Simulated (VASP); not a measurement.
# Ti2Cd (I4/mmm) in VASP: single point with r2SCAN

Aim: the single point of Ti2Cd with r2SCAN.

Everything below comes from runs of VASP 6.6.1. Logs are shortened: lines on timing, memory, paths and dates and some standing lists are left out, and cuts for length are marked.

### 1 The cell of the first run

Symmetry: I4/mmm, No. 139, tetragonal system. Conventional cell: a = 2.903 Å, b = 2.903 Å, c = 13.707 Å, α = 90.00°, β = 90.00°, γ = 90.00°. Within 3.7 Å of Ti (site symmetry 4mm) lie 8 Ti at 2.84 to 2.90 Å and 4 Cd at 3.19 Å. Within 3.8 Å of Cd (site symmetry 4/mmm) lie 4 Cd at 2.90 Å and 8 Ti at 3.19 Å.

### 2 Single point, r2SCAN

The input, POSCAR:

```
Ti2Cd
1.0
   -1.4514770800      1.4514770800      6.8535355100
    1.4514770800     -1.4514770800      6.8535355100
    1.4514770800      1.4514770800     -6.8535355100
Ti Cd
2 1
Direct
    0.3218364553      0.3218364553      0.0000000000
    0.6781635447      0.6781635447      0.0000000000
    0.0000000000      0.0000000000      0.0000000000
```

The input, INCAR.step1:

```
SYSTEM = Ti2Cd
PREC     = Accurate       ! precision mode
ENCUT    = 520            ! plane-wave cutoff, eV
ISMEAR   = -1             ! smearing method
SIGMA    = 0.1            ! smearing width, eV
LREAL    = .False.        ! projectors in reciprocal space
LASPH    = .True.         ! aspherical terms in the spheres
NELM     = 100            ! most SCF steps
NBANDS   = 25             ! bands
GGA      = PE             ! functional
ALGO     = Normal         ! electronic algorithm
EDIFF    = 1E-4           ! SCF threshold, eV
LWAVE    = .True.         ! write WAVECAR
LCHARG   = .False.        ! write CHGCAR
```

The input, INCAR.step2:

```
SYSTEM = Ti2Cd
PREC     = Accurate       ! precision mode
ENCUT    = 520            ! plane-wave cutoff, eV
EDIFF    = 1E-6           ! SCF threshold, eV
ISMEAR   = -1             ! smearing method
SIGMA    = 0.1            ! smearing width, eV
LREAL    = .False.        ! projectors in reciprocal space
LASPH    = .True.         ! aspherical terms in the spheres
NELM     = 100            ! most SCF steps
ALGO     = Normal         ! electronic algorithm
ISIF     = 2              ! what is computed and relaxed
LWAVE    = .False.        ! write WAVECAR
LCHARG   = .True.         ! write CHGCAR
METAGGA  = R2SCAN         ! meta-GGA
LMIXTAU  = .True.       
LELF     = .True.         ! ELF
LVHAR    = .True.       
NBANDS   = 25             ! bands
ISTART   = 1
```

The input, KPOINTS:

```
regular mesh
0
Gamma
  13 13 13
  0 0 0
```

Potentials or basis: VASP PAW PBE potentials, release 64 (Ti_sv, Cd).

The run is started by

```sh
> cat potpaw_PBE.64/Ti_sv/POTCAR potpaw_PBE.64/Cd/POTCAR > POTCAR
> cp INCAR.step1 INCAR
> mpirun -np 1 vasp_std > vasp.out
> cp INCAR.step2 INCAR
> mpirun -np 1 vasp_std > vasp.out
```

OUTCAR:

```text
SYSTEM = Ti2Cd
   PREC = Accurate
   ENCUT = 520
   EDIFF = 1E-6
   ISMEAR = -1
   LREAL = .False.
   LASPH = .True.
   NELM = 100
   ISIF = 2
   METAGGA = R2SCAN
   ISTART = 1

 ion  position               nearest neighbor table
   1  0.322  0.322  0.000-   2 2.84   2 2.84   2 2.84   2 2.84   3 3.19   3 3.19   3 3.19   3 3.19

   2  0.678  0.678  0.000-   1 2.84   1 2.84   1 2.84   1 2.84   3 3.19   3 3.19   3 3.19   3 3.19

   3  0.000  0.000  0.000-   2 3.19   1 3.19   2 3.19   1 3.19   2 3.19   1 3.19   1 3.19   2 3.19

  LATTYP: Found a body centered tetragonal cell.
 ALAT       =     2.9029541600
 C/A-ratio  =     4.7217662645

  Lattice vectors:

 A1 = (  -1.4514770800,   1.4514770800,   6.8535355100)
 A2 = (   1.4514770800,  -1.4514770800,   6.8535355100)
 A3 = (   1.4514770800,   1.4514770800,  -6.8535355100)

Analysis of symmetry for initial positions (statically):
=====================================================================
 Subroutine PRICEL returns:
 Original cell was already a primitive cell.

 Routine SETGRP: Setting up the symmetry group for a
 body centered tetragonal supercell.

 Subroutine GETGRP returns: Found 16 space group operations
 (whereof 16 operations were pure point group operations)
 out of a pool of 16 trial point group operations.

The static configuration has the point symmetry D_4h.

Analysis of symmetry for dynamics (positions and initial velocities):
=====================================================================
 Subroutine PRICEL returns:
 Original cell was already a primitive cell.

 Routine SETGRP: Setting up the symmetry group for a
 body centered tetragonal supercell.

 Subroutine GETGRP returns: Found 16 space group operations
 (whereof 16 operations were pure point group operations)
 out of a pool of 16 trial point group operations.

The dynamic configuration has the point symmetry D_4h.

 Subroutine INISYM returns: Found 16 space group operations
 (whereof 16 operations are pure point group operations),
 and found     1 'primitive' translations

----------------------------------------------------------------------------------------

                                     Primitive cell

  volume of cell :      57.7557

  direct lattice vectors                    reciprocal lattice vectors
[... 85 lines left out ...]
   LSORBIT =      F    spin-orbit coupling
   LASPH  =      T    aspherical Exc in radial PAW
   ENCUT  =  520.0 eV  38.22 Ry    6.18 a.u.  13.30 13.30 13.30*2*pi/ulx,y,z
   NELM   =    100;   NELMIN=  2; NELMDL=  0     # of ELM steps
   EDIFF  = 0.1E-05   stopping-criterion for ELM
   LREAL  =      F    real-space projection
   EDIFFG = 0.1E-04   stopping-criterion for IOM
   NSW    =      0    number of steps for IOM
   IBRION =     -1    ionic relax: 0-MD 1-quasi-New 2-CG
   NFREE  =      0    steps in history (QN), initial steepest desc. (CG)
   ISIF   =      2    stress and relaxation
   ISYM   =      2    0-nonsym 1-usesym 2-fastsym
   POTIM  = 0.5000    time-step for ionic-motion
   TEBEG  =    0.0;   TEEND  =   0.0 temperature during run
   PSTRESS=    0.0 pullay stress
   NELECT =      36.0000    total number of electrons
   NUPDOWN=      -1.0000    fix difference up-down
   EMIN   =  10.00;   EMAX   =-10.00  energy-range for DOS
   EFERMI =   0.00;   METHOD = LEGACY
   ISMEAR =    -1;   SIGMA  =   0.10  broadening in eV -4-tet -1-fermi 0-gaus
   EFERMI_NEDOS =   21; number of points for ismear=-14 and -15
   IALGO  =     38    algorithm
   IMIX   =      4    mixing-type and parameters
     AMIX     =   0.40;   BMIX     =  1.00
     AMIX_MAG =   1.60;   BMIX_MAG =  1.00
  volume/ion in A,a.u.               =      19.25       129.92
  Fermi-wavevector in a.u.,A,eV,Ry     =   1.398440  2.642669 26.608040  1.955636
  Thomas-Fermi vector in A             =   2.521598
   LORBIT       =      0    0 simple, 1 ext, 2 COOP (PROOUT), +10 PAW based schemes
   METAGGA = R2SCAN    functional components
   LHFCALC =     F    Hartree Fock is set to
   AEXX    =    0.0000 exact exchange contribution
   IVDW    =     0    specifies the selected vdW correction
   LEPSILON=     F    determine dielectric tensor
   LRPA    =     F    only Hartree local field effects (RPA)
 non-spin polarized calculation
  energy-cutoff  :      520.00
  volume of cell :       57.76
 maximum number of plane-waves:      1585
 NGX is ok and might be reduce to    54
   NGX = 27   NGY = 27   NGZ = 27

 number of electron      35.9999995 magnetization

 Free energy of the ion-electron system (eV)
  ---------------------------------------------------
  ext. energy  EPLUGINS =         0.00000000
  ---------------------------------------------------
  free energy    TOTEN  =       -46.26255917 eV

  energy without entropy =      -46.20019336  energy(sigma->0) =      -46.23137626

 E-fermi :   5.9194     XC(G=0): -12.0884

 val. band max:        5.9172222094   @ k =   0.3846   0.0000   0.0000
 cond. band min:       5.9212022829   @ k =  -0.3077   0.2308  -0.0000
 fundamental gap:      0.0039800735
 Fermi energy:         5.9193665993

 k-point     1 :       0.0000    0.0000    0.0000
  band No.  band energies     occupation
      1     -53.4474      2.00000
      2     -53.3406      2.00000
      3     -28.7564      2.00000
      4     -28.4842      2.00000
      5     -28.4841      2.00000
      6     -28.3881      2.00000
[... 661 lines left out ...]
     24       9.0650      0.00000
     25       9.3021      0.00000

 [... further k-points ...]

------------------------ aborting loop because EDIFF is reached ----------------------------------------

  FORCE on cell =-STRESS in cart. coord.  units (eV):
  Direction    XX          YY          ZZ          XY          YZ          ZX
  --------------------------------------------------------------------------------------
  -------------------------------------------------------------------------------------
  Total       -1.7556675     -1.7556675     -1.5664550      0.0000000     -0.0000000      0.0000000
  in kB      -48.7032376    -48.7032376    -43.4543735      0.0000000     -0.0000000      0.0000000
  external PRESSURE =     -46.9536162 kB  Pullay stress =       0.0000000 kB

 VOLUME and BASIS-vectors are now :
 -----------------------------------------------------------------------------
  energy-cutoff  :      520.00
  volume of cell :       57.76
      direct lattice vectors                 reciprocal lattice vectors
    -1.451477080  1.451477080  6.853535510     0.000000000  0.344476676  0.072955046
     1.451477080 -1.451477080  6.853535510     0.344476676  0.000000000  0.072955046
     1.451477080  1.451477080 -6.853535510     0.344476676  0.344476676  0.000000000

 POSITION                                       TOTAL-FORCE (eV/Angst)
 -----------------------------------------------------------------------------------
      0.00000      0.00000      4.41144        -0.000000     -0.000000      0.012070
      0.00000      0.00000      9.29564        -0.000000     -0.000000     -0.012070
      0.00000      0.00000      0.00000         0.000000      0.000000      0.000000
 -----------------------------------------------------------------------------------
    total drift:                               -0.000000      0.000000      0.000000

  FREE ENERGIE OF THE ION-ELECTRON SYSTEM (eV)
  ---------------------------------------------------
  free  energy   TOTEN  =       -46.2625591671 eV

  energy  without entropy=      -46.2001933568  energy(sigma->0) =      -46.23137626
```

OUTCAR.step1:

```text
SYSTEM = Ti2Cd
   PREC = Accurate
   ENCUT = 520
   ISMEAR = -1
   LREAL = .False.
   LASPH = .True.
[... 899 lines left out ...]
      0.00000      0.00000      4.41144         0.000000      0.000000     -0.028434
      0.00000      0.00000      9.29564        -0.000000     -0.000000      0.028434
      0.00000      0.00000      0.00000        -0.000000     -0.000000      0.000000
 -----------------------------------------------------------------------------------
    total drift:                               -0.000000      0.000000      0.000000

  FREE ENERGIE OF THE ION-ELECTRON SYSTEM (eV)
  ---------------------------------------------------
  free  energy   TOTEN  =       -16.6492509835 eV

  energy  without entropy=      -16.5755579258  energy(sigma->0) =      -16.61240445
```

It took 61 min on 1 thread of AMD EPYC 9R14 (Zen 4), shared host; peak memory 0.57 GiB.

What came out:

- Free energy: -46.2626 eV
- Pressure: -4.7 GPa
- Largest force: 0.012 eV/Å
- Band gap on the k mesh: zero (bands 18 and 19 overlap by 0.48 eV)

Forces on the atoms (eV/Å):
```
Ti   0.000  0.000  0.012
Ti   0.000  0.000 -0.012
Cd   0.000  0.000  0.000
```

Caveat: the cell stands under tension; the PAW data sets were made with another functional, which shifts forces and pressure a little.
